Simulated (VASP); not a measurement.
# Which magnetic order does CoPS3 take?, part 2 of 3

Wanted: the lowest of several collinear orders of CoPS3. The start is a computed cell from the Materials Project.

VASP 6.6.1, plane waves and PAW; the level of theory is named at each step.

Still holding for the runs below: The magnetic state follows from one typed start and may not be the lowest.

So far, largest spin moment in the PAW sphere (μB): step 2 (magnetic order, 10 atoms, start order ferro) 2.43.

## 3. Magnetic order, 10 atoms, start order antiferro

This step: PBE, DFT+U (Co d 3.5 eV), spin-polarised, from moments of both signs; plane waves and PAW (Co, P, S) (VASP 6.6.1).

INCAR reads:

```
SYSTEM = CoPS3
PREC = Normal
ENCUT = 350
EDIFF = 1E-06
NELM = 150
ISMEAR = -1
SIGMA = 0.02
LREAL = .FALSE.
ALGO = Normal
GGA = PE
NBANDS = 42
ISPIN = 2
MAGMOM = 3 -3 0 0 0 0 0 0 0 0
LDAU = .TRUE.
LDAUTYPE = 2
LDAUL = 2 -1 -1
LDAUU = 3.5 0 0
LDAUJ = 0 0 0
LDAUPRINT = 1
LASPH = .TRUE.
LMAXMIX = 4
LORBIT = 11
LWAVE = .FALSE.
LCHARG = .TRUE.
KPAR = 4
AMIX = 0.2
BMIX = 1E-04
AMIX_MAG = 0.8
BMIX_MAG = 1E-04
```

POSCAR reads:

```
CoPS3
1.0
    2.8852120000     -4.9964340000      0.0000000000
    2.8852120000      4.9964340000      0.0000000000
   -1.9294690000      0.0000000000      6.5826710000
Co P S
2 2 6
Direct
    0.3332840000      0.6667160000      0.5000000000
    0.6667160000      0.3332840000      0.5000000000
    0.0556550000      0.0556550000      0.6643210000
    0.9443450000      0.9443450000      0.3356790000
    0.0727000000      0.4273870000      0.7173930000
    0.5726130000      0.9273000000      0.2826070000
    0.2811000000      0.2811000000      0.2818470000
    0.7189000000      0.7189000000      0.7181530000
    0.4273870000      0.0727000000      0.7173930000
    0.9273000000      0.5726130000      0.2826070000
```

KPOINTS reads:

```
Automatic mesh
0
Gamma
6 6 6
0 0 0
```

The projector-augmented-wave data sets are Co, P and S (PBE family, release 64).

Started as:

```console
mpirun -np 4 vasp_std
```

Output:

```text
[... set-up lines as in an earlier step ...]
 entering main loop
       N       E                     dE             d eps       ncg     rms          rms(c)
DAV:   1     0.421264832877E+03    0.42126E+03   -0.21497E+04 11424   0.105E+03
DAV:   2     0.453747767846E+01   -0.41673E+03   -0.39272E+03 12190   0.275E+02
DAV:   3    -0.467856374154E+02   -0.51323E+02   -0.49230E+02 14640   0.109E+02
DAV:   4    -0.489871988936E+02   -0.22016E+01   -0.21514E+01 14392   0.249E+01
DAV:   5    -0.490832752365E+02   -0.96076E-01   -0.95707E-01 16332   0.508E+00    0.344E+01
DAV:   6    -0.481550317350E+02    0.92824E+00   -0.28228E+01 16354   0.884E+01    0.315E+01
DAV:   7    -0.467243653638E+02    0.14307E+01   -0.74213E+00 15226   0.572E+01    0.209E+01
DAV:   8    -0.474674972729E+02   -0.74313E+00   -0.32103E+00 16140   0.193E+01    0.122E+01
DAV:   9    -0.474412607096E+02    0.26237E-01   -0.88438E-01 16022   0.131E+01    0.558E+00
DAV:  10    -0.475755371422E+02   -0.13428E+00   -0.32696E-01 16382   0.823E+00    0.201E+00
DAV:  11    -0.476087135372E+02   -0.33176E-01   -0.14928E-01 16340   0.377E+00    0.100E+00
DAV:  12    -0.476191259126E+02   -0.10412E-01   -0.32155E-02 14712   0.140E+00    0.503E-01
DAV:  13    -0.476209882368E+02   -0.18623E-02   -0.39715E-03 14566   0.736E-01    0.400E-01
DAV:  14    -0.476253534151E+02   -0.43652E-02   -0.31772E-03 17456   0.830E-01    0.187E-01
DAV:  15    -0.476262604579E+02   -0.90704E-03   -0.15117E-03 14710   0.338E-01    0.106E-01
DAV:  16    -0.476263217897E+02   -0.61332E-04   -0.21558E-04 14212   0.184E-01    0.590E-02
DAV:  17    -0.476263652613E+02   -0.43472E-04   -0.59180E-05 16982   0.695E-02    0.268E-02
DAV:  18    -0.476263796667E+02   -0.14405E-04   -0.14465E-05 15306   0.438E-02    0.120E-02
DAV:  19    -0.476263832139E+02   -0.35472E-05   -0.52077E-06 12402   0.220E-02    0.765E-03
DAV:  20    -0.476263841237E+02   -0.90978E-06   -0.72799E-07  7332   0.160E-02
   1 F= -.47626384E+02 E0= -.47626384E+02  d E =-.683447E-11  mag=    -0.0000
```

The job ended after 67 s (4 MPI ranks of Intel Xeon 6975P-C (Granite Rapids), shared host; peak memory 1.9 GiB; 4.4 min of CPU time).

From OUTCAR (step 3):

```text
The static configuration has the point symmetry C_2h.

 Found     68 irreducible k-points:

   NELECT =      64.0000    total number of electrons

atom =   1  type =  1  l = 2

 onsite density matrix

spin component  1

  0.9533  0.0236 -0.0000  0.0000 -0.0000
  0.0236  0.9718 -0.0000  0.0000 -0.0000
 -0.0000 -0.0000  0.9582 -0.0001 -0.0002
  0.0000  0.0000 -0.0001  0.9717 -0.0236
 -0.0000 -0.0000 -0.0002 -0.0236  0.9535

spin component  2

  0.5930 -0.3203  0.0000 -0.0000  0.0000
 -0.3203  0.5944  0.0000  0.0000  0.0000
  0.0000  0.0000  0.0630  0.0012  0.0010
 -0.0000  0.0000  0.0012  0.5960  0.3195
  0.0000  0.0000  0.0010  0.3195  0.5934

 occupancies and eigenvectors

  o =  0.0630  v =  0.0000  0.0000  0.0000  0.0000  0.0000  0.0000 -0.0000 -1.0000  0.0019  0.0007      0.0000  0.0000  0.0000  0.0000  0.0000  0.0000  0.0000  0.0000  0.0000  0.0000
  o =  0.2733  v =  0.0000  0.0000  0.0000  0.0000  0.0000 -0.7079 -0.7063  0.0000 -0.0000  0.0000      0.0000  0.0000  0.0000  0.0000  0.0000  0.0000  0.0000  0.0000  0.0000  0.0000
  o =  0.2752  v =  0.0000  0.0000  0.0000  0.0000  0.0000  0.0000 -0.0000  0.0008  0.7056 -0.7086      0.0000  0.0000  0.0000  0.0000  0.0000  0.0000  0.0000  0.0000  0.0000  0.0000
  o =  0.9140  v =  0.0000  0.0000  0.0000  0.0000  0.0000  0.7063 -0.7079  0.0000 -0.0000  0.0000      0.0000  0.0000  0.0000  0.0000  0.0000  0.0000  0.0000  0.0000  0.0000  0.0000
  o =  0.9142  v =  0.0000  0.0000  0.0000  0.0000  0.0000  0.0000 -0.0000  0.0018  0.7086  0.7056      0.0000  0.0000  0.0000  0.0000  0.0000  0.0000  0.0000  0.0000  0.0000  0.0000
  o =  0.9372  v = -0.8262  0.5634 -0.0000  0.0000 -0.0000  0.0000  0.0000  0.0000  0.0000  0.0000      0.0000  0.0000  0.0000  0.0000  0.0000  0.0000  0.0000  0.0000  0.0000  0.0000
  o =  0.9373  v =  0.0000 -0.0000  0.0117  0.5654  0.8247  0.0000  0.0000  0.0000  0.0000  0.0000      0.0000  0.0000  0.0000  0.0000  0.0000  0.0000  0.0000  0.0000  0.0000  0.0000
  o =  0.9582  v =  0.0000  0.0000  0.9999 -0.0066 -0.0097  0.0000  0.0000  0.0000  0.0000  0.0000      0.0000  0.0000  0.0000  0.0000  0.0000  0.0000  0.0000  0.0000  0.0000  0.0000
  o =  0.9879  v = -0.5634 -0.8262  0.0000 -0.0000  0.0000  0.0000  0.0000  0.0000  0.0000  0.0000      0.0000  0.0000  0.0000  0.0000  0.0000  0.0000  0.0000  0.0000  0.0000  0.0000
  o =  0.9879  v =  0.0000 -0.0000 -0.0001  0.8248 -0.5654  0.0000  0.0000  0.0000  0.0000  0.0000      0.0000  0.0000  0.0000  0.0000  0.0000  0.0000  0.0000  0.0000  0.0000  0.0000

atom =   2  type =  1  l = 2

 onsite density matrix

spin component  1

spin component  2

 occupancies and eigenvectors

  o =  0.0630  v =  0.0000 -0.0000 -1.0000  0.0019  0.0007  0.0000  0.0000  0.0000  0.0000  0.0000      0.0000  0.0000  0.0000  0.0000  0.0000  0.0000  0.0000  0.0000  0.0000  0.0000
  o =  0.2733  v = -0.7079 -0.7063  0.0000 -0.0000  0.0000  0.0000  0.0000  0.0000  0.0000  0.0000      0.0000  0.0000  0.0000  0.0000  0.0000  0.0000  0.0000  0.0000  0.0000  0.0000
  o =  0.2752  v =  0.0000 -0.0000  0.0008  0.7056 -0.7086  0.0000  0.0000  0.0000  0.0000  0.0000      0.0000  0.0000  0.0000  0.0000  0.0000  0.0000  0.0000  0.0000  0.0000  0.0000
  o =  0.9140  v =  0.7063 -0.7079  0.0000 -0.0000  0.0000  0.0000  0.0000  0.0000  0.0000  0.0000      0.0000  0.0000  0.0000  0.0000  0.0000  0.0000  0.0000  0.0000  0.0000  0.0000
  o =  0.9142  v =  0.0000 -0.0000  0.0018  0.7086  0.7056  0.0000  0.0000  0.0000  0.0000  0.0000      0.0000  0.0000  0.0000  0.0000  0.0000  0.0000  0.0000  0.0000  0.0000  0.0000
  o =  0.9372  v =  0.0000  0.0000  0.0000  0.0000  0.0000 -0.8262  0.5634 -0.0000  0.0000 -0.0000      0.0000  0.0000  0.0000  0.0000  0.0000  0.0000  0.0000  0.0000  0.0000  0.0000
  o =  0.9373  v =  0.0000  0.0000  0.0000  0.0000  0.0000  0.0000 -0.0000  0.0117  0.5654  0.8247      0.0000  0.0000  0.0000  0.0000  0.0000  0.0000  0.0000  0.0000  0.0000  0.0000
  o =  0.9582  v =  0.0000  0.0000  0.0000  0.0000  0.0000  0.0000  0.0000  0.9999 -0.0066 -0.0097      0.0000  0.0000  0.0000  0.0000  0.0000  0.0000  0.0000  0.0000  0.0000  0.0000
  o =  0.9879  v =  0.0000  0.0000  0.0000  0.0000  0.0000 -0.5634 -0.8262  0.0000 -0.0000  0.0000      0.0000  0.0000  0.0000  0.0000  0.0000  0.0000  0.0000  0.0000  0.0000  0.0000
  o =  0.9879  v =  0.0000  0.0000  0.0000  0.0000  0.0000  0.0000 -0.0000 -0.0001  0.8248 -0.5654      0.0000  0.0000  0.0000  0.0000  0.0000  0.0000  0.0000  0.0000  0.0000  0.0000

 E-fermi :   5.4125

 spin component 1
 k-point     1 :       0.0000    0.0000    0.0000
  band No.  band energies     occupation
    ...
     28       3.1986      1.00000
     29       3.9572      1.00000
     30       3.9731      1.00000
     31       4.6190      1.00000
     32       4.6734      1.00000
     33       6.2846      0.00000
     34       7.0899      0.00000
     35       7.2482      0.00000
     36       7.3154      0.00000
     37       7.5019      0.00000
    ...

 k-point     2 :       0.1667    0.0000    0.0000
  band No.  band energies     occupation
    ...
     28       3.3064      1.00000
     29       3.5617      1.00000
     30       3.8434      1.00000
     31       4.4794      1.00000
     32       4.6769      1.00000
     33       6.3659      0.00000
     34       6.9181      0.00000
     35       7.2107      0.00000
     36       7.3798      0.00000
     37       7.8943      0.00000
    ...

 k-point     3 :       0.3333    0.0000    0.0000
  band No.  band energies     occupation
    ...
     28       3.3087      1.00000
     29       3.4177      1.00000
     30       3.6958      1.00000
     31       4.5008      1.00000
     32       4.5987      1.00000
     33       6.3908      0.00000
     34       6.7642      0.00000
     35       7.0657      0.00000
     36       7.5185      0.00000
     37       7.8449      0.00000
    ...

 k-point     4 :       0.5000    0.0000    0.0000
  band No.  band energies     occupation
    ...
     28       3.2490      1.00000
     29       3.3981      1.00000
     30       3.7558      1.00000
     31       4.4658      1.00000
     32       4.6903      1.00000
     33       6.3401      0.00000
     34       6.7213      0.00000
     35       7.0192      0.00000
     36       7.5049      0.00000
     37       7.5963      0.00000
    ...

  Total        6.9954939      6.9767687      9.4934760      0.0000000      0.0000000      0.0083073
  in kB       59.0553070     58.8972310     80.1430397      0.0000000      0.0000000      0.0701293
  external PRESSURE =      66.0318593 kB  Pullay stress =       0.0000000 kB

 POSITION                                       TOTAL-FORCE (eV/Angst)
 -----------------------------------------------------------------------------------
      1.92048      1.66597      3.29134        -0.000000     -0.011658      0.000000
      1.92048     -1.66597      3.29134        -0.000000      0.011658      0.000000
     -0.96063      0.00000      4.37301        -0.011795      0.000000      0.145089
      4.80159      0.00000      2.20966         0.011795      0.000000     -0.145089
      0.05867      1.77217      4.72236        -0.481890     -0.861118      1.038337
      3.78229      1.77217      1.86031         0.481890     -0.861118     -1.038337
      1.07825      0.00000      1.85531        -0.988241      0.000000     -1.013967
      2.76270      0.00000      4.72736         0.988241      0.000000      1.013967
      0.05867     -1.77217      4.72236        -0.481890      0.861118      1.038337
      3.78229     -1.77217      1.86031         0.481890      0.861118     -1.038337
 -----------------------------------------------------------------------------------
    total drift:                               -0.000000     -0.000000      0.000000

  FREE ENERGIE OF THE ION-ELECTRON SYSTEM (eV)
  ---------------------------------------------------
  free  energy   TOTEN  =       -47.6263841237 eV

  energy  without entropy=      -47.6263841237  energy(sigma->0) =      -47.62638412

 total charge
# of ion       s       p       d       tot
------------------------------------------
    1        0.381   0.487   7.221   8.089
    2        0.381   0.487   7.221   8.089
    3        1.000   1.420   0.000   2.420
    4        1.000   1.420   0.000   2.420
    5        1.362   2.367   0.000   3.728
    6        1.362   2.367   0.000   3.728
    7        1.361   2.367   0.000   3.728
    8        1.361   2.367   0.000   3.728
    9        1.362   2.367   0.000   3.728
   10        1.362   2.367   0.000   3.728
--------------------------------------------------
tot         10.932  18.014  14.442  43.387

 magnetization (x)
# of ion       s       p       d       tot
------------------------------------------
    1        0.010   0.007   2.368   2.385
    2       -0.010  -0.007  -2.368  -2.385
    3        0.000   0.000   0.000   0.000
    4        0.000   0.000   0.000   0.000
    5       -0.000   0.000   0.000   0.000
    6       -0.000   0.000   0.000   0.000
    7        0.000   0.000   0.000   0.000
    8        0.000   0.000   0.000   0.000
    9        0.000  -0.000   0.000  -0.000
   10        0.000  -0.000   0.000  -0.000
--------------------------------------------------
tot          0.000   0.000   0.000   0.000

[... 8 parts as in an earlier step ...]

[... 4 further parts left out ...]
```

This step gave:

* electronic cycles: 20
* free energy (TOTEN): -47.63 eV
* Fermi energy: 5.412 eV
* gap on the k-mesh: 1.295 eV
* least direct gap on the k-mesh: 1.376 eV

Spin moment in the PAW sphere by atom:

```tsv
atom	spin moment in the PAW sphere (μB)
Co1	2.38
Co2	-2.38
P3	0.00
P4	0.00
S5	0.00
S6	0.00
S7	0.00
S8	0.00
S9	0.00
S10	0.00
```

Force by atom:

```tsv
atom	x (eV/Å)	y (eV/Å)	z (eV/Å)	size
Co1	0.00	-0.01	0.00	0.01
Co2	0.00	0.01	0.00	0.01
P3	-0.01	0.00	0.15	0.15
P4	0.01	0.00	-0.15	0.15
S5	-0.48	-0.86	1.04	1.43
S6	0.48	-0.86	-1.04	1.43
S7	-0.99	0.00	-1.01	1.42
S8	0.99	0.00	1.01	1.42
S9	-0.48	0.86	1.04	1.43
S10	0.48	0.86	-1.04	1.43
```

Spin density in the ac plane of the conventional cell at fractional y = 0.000, with atoms of P and S within 0.2 Å of it.

Values in units of 1e-19 e/Å³, 19 rows by 16 columns, each cell a mean:
```
-0.1  0.0  0.0  0.0  0.0  0.2 -0.1  0.0  0.0 -0.1  0.0  0.0  0.0  0.2  0.1  0.1
 0.1  0.2  0.0 -0.1  0.2  0.0 -0.1 -0.2  0.1  0.0  0.0  0.0 -0.7  0.3 -0.1 -0.7
 0.4  0.1  0.1  0.3 -0.3 -0.5 -0.1 -0.1  0.2  0.0  0.1  0.2 -0.8 -1.2 -0.5 -1.7
 1.5  0.2 -0.2  1.2  2.7  1.4  0.1  0.3  0.0  0.0  0.3 -1.0  1.2 -0.1  2.7  1.0
-0.9  0.2  0.0  2.8  0.4 -0.9 -0.7  0.1 -0.3 -0.2  0.0  0.5  0.3  0.8 -4.4  0.1
-2.1 -0.2  1.9  1.0 -0.7 -0.5  0.1 -0.1  0.7 -0.1  0.0  6.7  0.8  0.6  1.8 -0.3
-0.3 -0.2 -0.6  0.4 -0.1  0.0  0.1 -0.3 -1.3 -1.0 -2.3 -1.5 -5.1 -4.2  0.3  0.6
 0.2  0.7  0.0  0.4  0.1 -0.6 -0.4 -0.1  1.1  1.4  1.2 -0.2 -0.1 -0.9 -0.8  0.3
 0.0  0.2  0.1 -0.1 -0.1 -0.4 -0.8  0.4 -0.7  0.6 -1.0 -0.2 -0.2  0.1  0.3 -0.1
 0.1  0.0 -0.1  0.0 -0.8  0.4  1.7  0.1 -0.3 -0.6 -0.1 -0.6 -0.1  0.1 -0.4  0.0
-0.2 -0.7  0.3  0.1  0.0  0.8 -0.3 -0.6 -0.1  0.3  0.5 -0.2  0.0 -0.6 -0.2  0.1
-0.3 -0.5  0.7  1.2 -3.3 -1.9 -2.4 -0.8  0.0 -0.2  0.1  0.0  0.1  0.1  0.3  0.2
-0.5  0.0 -2.0  0.4 -1.0 -1.9  0.6  0.2 -0.7 -0.1 -0.1  0.3  0.2 -0.1  0.2 -0.2
 0.7  0.0 -0.8  4.1  8.9  2.3 -1.2  0.2  0.2  0.0  0.1  0.4 -0.7 -0.5 -0.7  0.2
-0.7 -0.6  1.1  4.8 -1.4  1.2 -0.4 -0.3  0.1 -0.1  0.1  0.2 -0.7  1.4  0.4 -2.2
-0.4  0.0  2.5 -2.6 -1.4  0.1 -0.2 -0.1  0.0  0.0  0.7 -0.1 -0.1  0.2 -0.1  0.4
 0.1 -1.6  0.7  0.2  0.5 -0.2  0.0  0.0  0.0 -0.4  0.0 -0.1  0.0  0.0  0.0  0.1
 0.3  0.2 -0.3  0.3 -0.2 -0.1  0.0  0.0  0.0 -0.1 -0.2 -0.2  0.0  0.1  0.1 -0.1
-0.1  0.3  0.1  0.0  0.0  0.0  0.0  0.1  0.0  0.0 -0.1 -0.1  0.0  0.0  0.1  0.0
```
Columns run along a (5.8 Å), rows up along c (6.9 Å), edges of the conventional cell, whose origin can differ from the input's. Atoms in or near the plane, at fractional coordinates: P at (0.06, 0.66), P at (0.94, 0.34), S at (0.28, 0.28), S at (0.72, 0.72).

Valence density in the ac plane of the conventional cell at fractional y = 0.000, with atoms of P and S within 0.2 Å of it. It is the smooth field of the valence electrons, not physical close to the nuclei.

Values in e/Å³, 19 rows by 16 columns, each cell a mean:
```
 0.0  0.0  0.0  0.0  0.0  0.0  0.0  0.0  0.0  0.0  0.0  0.0  0.1  0.1  0.1  0.0
 0.1  0.0  0.0  0.0  0.0  0.0  0.0  0.0  0.0  0.0  0.1  0.2  0.2  0.2  0.1  0.1
 0.1  0.1  0.1  0.1  0.1  0.0  0.0  0.0  0.0  0.1  0.3  0.6  0.7  0.5  0.3  0.2
 0.4  0.4  0.4  0.3  0.2  0.1  0.0  0.0  0.1  0.3  0.8  1.1  1.1  0.9  0.6  0.4
 0.6  0.5  0.6  0.5  0.2  0.1  0.1  0.1  0.2  0.6  0.9  0.6  0.6  1.1  0.8  0.7
 0.3  0.0  0.5  0.5  0.2  0.1  0.1  0.1  0.3  0.8  0.8  0.2  0.6  1.1  1.0  0.9
 0.1  0.0  0.5  0.4  0.2  0.1  0.1  0.1  0.3  0.8  1.1  1.0  1.0  0.9  0.8  0.7
 0.7  0.6  0.5  0.3  0.1  0.1  0.1  0.1  0.3  0.6  0.8  0.8  0.6  0.5  0.6  0.7
 0.9  0.7  0.4  0.2  0.1  0.1  0.1  0.1  0.2  0.3  0.3  0.3  0.2  0.3  0.4  0.8
 0.9  0.6  0.3  0.2  0.2  0.2  0.2  0.2  0.2  0.1  0.1  0.1  0.1  0.2  0.5  0.8
 0.9  0.6  0.4  0.3  0.4  0.5  0.5  0.3  0.2  0.1  0.1  0.1  0.1  0.3  0.6  0.9
 0.5  0.7  0.6  0.7  0.9  1.0  0.9  0.4  0.2  0.1  0.1  0.1  0.2  0.5  0.5  0.3
 0.5  0.9  1.0  1.1  0.7  0.8  1.0  0.5  0.2  0.1  0.1  0.1  0.3  0.6  0.2 -0.2
 0.8  0.9  1.1  0.9  0.1  0.5  0.9  0.4  0.1  0.1  0.1  0.2  0.4  0.6  0.4  0.4
 0.5  0.6  0.9  1.0  0.9  1.0  0.7  0.2  0.1  0.0  0.1  0.1  0.3  0.5  0.5  0.5
 0.2  0.3  0.6  0.9  1.0  0.7  0.3  0.1  0.0  0.0  0.1  0.1  0.2  0.2  0.3  0.2
 0.1  0.2  0.3  0.4  0.4  0.2  0.1  0.0  0.0  0.0  0.0  0.0  0.1  0.1  0.1  0.1
 0.0  0.1  0.1  0.1  0.1  0.1  0.0  0.0  0.0  0.0  0.0  0.0  0.0  0.0  0.0  0.0
 0.0  0.0  0.0  0.0  0.0  0.0  0.0  0.0  0.0  0.0  0.0  0.0  0.0  0.0  0.0  0.0
```
Columns run along a (5.8 Å), rows up along c (6.9 Å), edges of the conventional cell, whose origin can differ from the input's. Atoms in or near the plane, at fractional coordinates: P at (0.06, 0.66), P at (0.94, 0.34), S at (0.28, 0.28), S at (0.72, 0.72).

The largest moment at the end is 2.38 μB, and the moments of the cell sum to 0.00 μB.

(Continued in part 3 of 3.)

[Lines on the potential files, build, host, timing and source positions are cut from VASP's logs without a mark.]

[Logs are printed without paths, hosts, clocks, repeated set-up lines and the standing remarks that a program may print on its own settings, such as how far it seeks lower states.]

[Hosts, paths, dates, database ids (printed as entryN), source tags and the programs' standing remarks are cut or masked in the printed files.]

[Runs that stopped without an error message from VASP are left out.]

[In band tables of VASP the shares of atoms and orbitals are scaled to a sum of 1 inside the atoms' spheres.]
